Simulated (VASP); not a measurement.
# SrMg (P-6m2) in VASP: further runs, part 3 of 3

VASP 6.6.1. Earlier steps stand in the parts before.

## Step 5: Single point, PBEsol

This run uses another cell than the first one, of 43.70 Å³/atom, 1.073 times its volume.

File INCAR:

```
SYSTEM = SrMg
PREC     = Accurate       ! precision mode
ENCUT    = 520            ! plane-wave cutoff, eV
EDIFF    = 1E-6           ! SCF threshold, eV
ISMEAR   = -1             ! smearing method
SIGMA    = 0.05           ! smearing width, eV
LREAL    = .False.        ! projectors in reciprocal space
LASPH    = .True.         ! aspherical terms in the spheres
NELM     = 60             ! most SCF steps
ALGO     = Normal         ! electronic algorithm
ISIF     = 2              ! what is computed and relaxed
LWAVE    = .False.        ! write WAVECAR
LCHARG   = .False.        ! write CHGCAR
GGA      = PS             ! functional
NBANDS   = 13             ! bands
```

File KPOINTS:

```
regular mesh
0
Gamma
  8 8 5
  0 0 0
```

File POSCAR:

```
SrMg
1.0
    4.1824628555      0.0000000000      0.0000000000
   -2.0912314277      3.6221190767      0.0000000000
    0.0000000000      0.0000000000      5.7698058317
Sr Mg
1 1
Direct
    0.0000000000      0.0000000000      0.0000000000
    0.6666666667      0.3333333333      0.5000000000
```

Potentials or basis: VASP PAW PBE potentials, release 64 (Sr_sv, Mg).

Launch:

```console
$ cat potpaw_PBE.64/Sr_sv/POTCAR potpaw_PBE.64/Mg/POTCAR > POTCAR
$ mpirun -np 1 vasp_std > vasp.out
```

OUTCAR:

```text
SYSTEM = SrMg
   PREC = Accurate
   ENCUT = 520
   EDIFF = 1E-6
   ISMEAR = -1
   LREAL = .False.
   LASPH = .True.
   NELM = 60
   ISIF = 2
   GGA = PS

 ion  position               nearest neighbor table
   1  0.000  0.000  0.000-   2 3.76   2 3.76   2 3.76   2 3.76   2 3.76   2 3.76
   2  0.667  0.333  0.500-   1 3.76   1 3.76   1 3.76   1 3.76   1 3.76   1 3.76

  LATTYP: Found a hexagonal cell.
 ALAT       =     4.1824628555
 C/A-ratio  =     1.3795235083

  Lattice vectors:

 A1 = (   4.1824628555,   0.0000000000,   0.0000000000)
 A2 = (  -2.0912314277,   3.6221190767,   0.0000000000)
 A3 = (   0.0000000000,   0.0000000000,   5.7698058317)

Analysis of symmetry for initial positions (statically):
=====================================================================
 Subroutine PRICEL returns:
 Original cell was already a primitive cell.

 Routine SETGRP: Setting up the symmetry group for a
 hexagonal supercell.

 Subroutine GETGRP returns: Found 12 space group operations
 (whereof 12 operations were pure point group operations)
 out of a pool of 24 trial point group operations.

The static configuration has the point symmetry D_3h.

Analysis of symmetry for dynamics (positions and initial velocities):
=====================================================================
 Subroutine PRICEL returns:
 Original cell was already a primitive cell.

 Routine SETGRP: Setting up the symmetry group for a
 hexagonal supercell.

 Subroutine GETGRP returns: Found 12 space group operations
 (whereof 12 operations were pure point group operations)
 out of a pool of 24 trial point group operations.

The dynamic configuration has the point symmetry D_3h.

 Subroutine INISYM returns: Found 12 space group operations
 (whereof 12 operations are pure point group operations),
 and found     1 'primitive' translations

[... 117 lines left out ...]
  Thomas-Fermi vector in A             =   1.959576
   LORBIT       =      0    0 simple, 1 ext, 2 COOP (PROOUT), +10 PAW based schemes
   GGA     = PS    functional components
   LHFCALC =     F    Hartree Fock is set to
   AEXX    =    0.0000 exact exchange contribution
   IVDW    =     0    specifies the selected vdW correction
   LEPSILON=     F    determine dielectric tensor
   LRPA    =     F    only Hartree local field effects (RPA)
 non-spin polarized calculation
  energy-cutoff  :      520.00
  volume of cell :       87.41
 maximum number of plane-waves:      2386
 NGX is ok and might be reduce to    32
   NGX = 15   NGY = 15   NGZ = 21

 number of electron      12.0000000 magnetization

 Free energy of the ion-electron system (eV)
  ---------------------------------------------------
  ext. energy  EPLUGINS =         0.00000000
  ---------------------------------------------------
  free energy    TOTEN  =        -3.25759824 eV

  energy without entropy =       -3.24461609  energy(sigma->0) =       -3.25110717

 E-fermi :   1.2659     XC(G=0):  -7.4524

 val. band max:        1.2437866899   @ k =   0.2500   0.2500   0.2000
 cond. band min:       1.3384757311   @ k =   0.3750   0.2500   0.4000
 fundamental gap:      0.0946890412
 Fermi energy:         1.2658595183

 k-point     1 :       0.0000    0.0000    0.0000
  band No.  band energies     occupation
      1     -35.1032      2.00000
      2     -17.1203      2.00000
      3     -17.0165      2.00000
      4     -17.0165      2.00000
      5      -3.2299      2.00000
      6       0.8024      1.99981
      7       1.5789      0.00381
      8       3.7212      0.00000
      9       3.7212      0.00000
     10       5.3027      0.00000
     11       5.3027      0.00000
     12       6.5123      0.00000
     13       7.8115      0.00000
[... 354 lines left out ...]
  band No.  band energies     occupation
      1     -35.0924      2.00000
      2     -17.1776      2.00000
      3     -17.1001      2.00000
      4     -17.0546      2.00000
      5      -1.0956      2.00000
      6       0.2961      2.00000
      7       1.5456      0.00741
      8       2.1573      0.00000
      9       3.8531      0.00000
     10       3.9456      0.00000
     11       5.5887      0.00000
     12       5.6596      0.00000
     13       6.6448      0.00000

 [... further k-points ...]
[... 5 lines left out ...]
  --------------------------------------------------------------------------------------
  -------------------------------------------------------------------------------------
  Total       -0.9341283     -0.9341283     -1.1761026     -0.0000000      0.0000000      0.0000000
  in kB      -17.1222605    -17.1222604    -21.5575689     -0.0000000      0.0000000      0.0000000
  external PRESSURE =     -18.6006966 kB  Pullay stress =       0.0000000 kB

 VOLUME and BASIS-vectors are now :
 -----------------------------------------------------------------------------
  energy-cutoff  :      520.00
  volume of cell :       87.41
      direct lattice vectors                 reciprocal lattice vectors
     4.182462855  0.000000000  0.000000000     0.239093576  0.138040741  0.000000000
    -2.091231428  3.622119077  0.000000000     0.000000000  0.276081481  0.000000000
     0.000000000  0.000000000  5.769805832     0.000000000  0.000000000  0.173316058

 POSITION                                       TOTAL-FORCE (eV/Angst)
 -----------------------------------------------------------------------------------
      0.00000      0.00000      0.00000        -0.000000     -0.000000      0.000000
      2.09123      1.20737      2.88490         0.000000      0.000000      0.000000
 -----------------------------------------------------------------------------------
    total drift:                               -0.000000      0.000000     -0.000000

  FREE ENERGIE OF THE ION-ELECTRON SYSTEM (eV)
  ---------------------------------------------------
  free  energy   TOTEN  =        -3.2575982416 eV

  energy  without entropy=       -3.2446160945  energy(sigma->0) =       -3.25110717
```

OSZICAR:

```text
N       E                     dE             d eps       ncg     rms          rms(c)
DAV:   1     0.433000562654E+02    0.43300E+02   -0.49523E+03   780   0.762E+02
DAV:   2    -0.758242861423E+00   -0.44058E+02   -0.42508E+02   955   0.143E+02
DAV:   3    -0.322966709040E+01   -0.24714E+01   -0.24480E+01  1308   0.257E+01
DAV:   4    -0.330464966640E+01   -0.74983E-01   -0.74941E-01  1014   0.400E+00
DAV:   5    -0.330594677034E+01   -0.12971E-02   -0.12969E-02  1186   0.482E-01    0.141E+01
DAV:   6    -0.326504842330E+01    0.40898E-01   -0.75079E-02   925   0.123E+00    0.731E+00
DAV:   7    -0.325881232225E+01    0.62361E-02   -0.42638E-02   953   0.124E+00    0.611E-01
DAV:   8    -0.325758376846E+01    0.12286E-02   -0.50252E-03   903   0.366E-01    0.177E-01
DAV:   9    -0.325759506906E+01   -0.11301E-04   -0.40339E-04  1163   0.109E-01    0.590E-02
DAV:  10    -0.325759544868E+01   -0.37962E-06   -0.61005E-05   997   0.342E-02    0.193E-02
DAV:  11    -0.325759848294E+01   -0.30343E-05   -0.33090E-06   980   0.147E-02    0.115E-02
DAV:  12    -0.325759824160E+01    0.24134E-06   -0.20746E-07   600   0.340E-03
   1 F= -.32575982E+01 E0= -.32511072E+01  d E =-.129821E-01
```

stdout:

```text
POSCAR found type information on POSCAR SrMg
 POSCAR found :  2 types and       2 ions
 scaLAPACK will be used
 -----------------------------------------------------------------------------
|                                                                             |
|                                                                             |
|     You enforced a specific xc type in the INCAR file but a different       |
|     I HOPE YOU KNOW WHAT YOU ARE DOING!                                     |
|                                                                             |
 -----------------------------------------------------------------------------

 LDA part: xc-table for (Slater+PW92), standard interpolation
 POSCAR, INCAR and KPOINTS ok, starting setup
 FFT: planning ... GRIDC
 FFT: planning ... GRID_SOFT
 FFT: planning ... GRID
 WAVECAR not read
 entering main loop
```

Wall time 72 s (1 thread of AMD EPYC 7R13 (Zen 3), shared host); peak memory 0.19 GiB.

Results:

```
Free energy            : -3.2576 eV
Pressure               : -1.9 GPa
Band gap on the k mesh : zero (band 6 reaches 1.64 eV, above the bottom of band 7 at 1.12 eV)
```

Caveat: the PAW data sets were made with another functional, which shifts forces and pressure a little.

## Step 6: The runs side by side

| cell | gap on the mesh (eV) | pressure (GPa) |
| --- | --- | --- |
| a = 4.085, b = 4.085, c = 5.636 Å, angles 90.0, 90.0, 120.0°, 2 atoms | none | -1.0 |
| a = 4.118, b = 4.118, c = 5.681 Å, angles 90.0, 90.0, 120.0°, 2 atoms | none | -1.3 |
| a = 4.151, b = 4.151, c = 5.726 Å, angles 90.0, 90.0, 120.0°, 2 atoms | none | -1.6 |
| a = 4.182, b = 4.182, c = 5.770 Å, angles 90.0, 90.0, 120.0°, 2 atoms | none | -1.9 |

Alike in all rows: task single point; level PBEsol; potentials or basis VASP PAW PBE potentials, release 64 (Sr_sv, Mg); no spin polarisation; k mesh 8 × 8 × 5; cutoff (eV) 520; smearing fermi-dirac 0.05 eV.

Caveats: the PAW data sets were made with another functional, which shifts forces and pressure a little.

Total energies depend on the potentials used, so only differences within one code and one set of settings carry meaning.
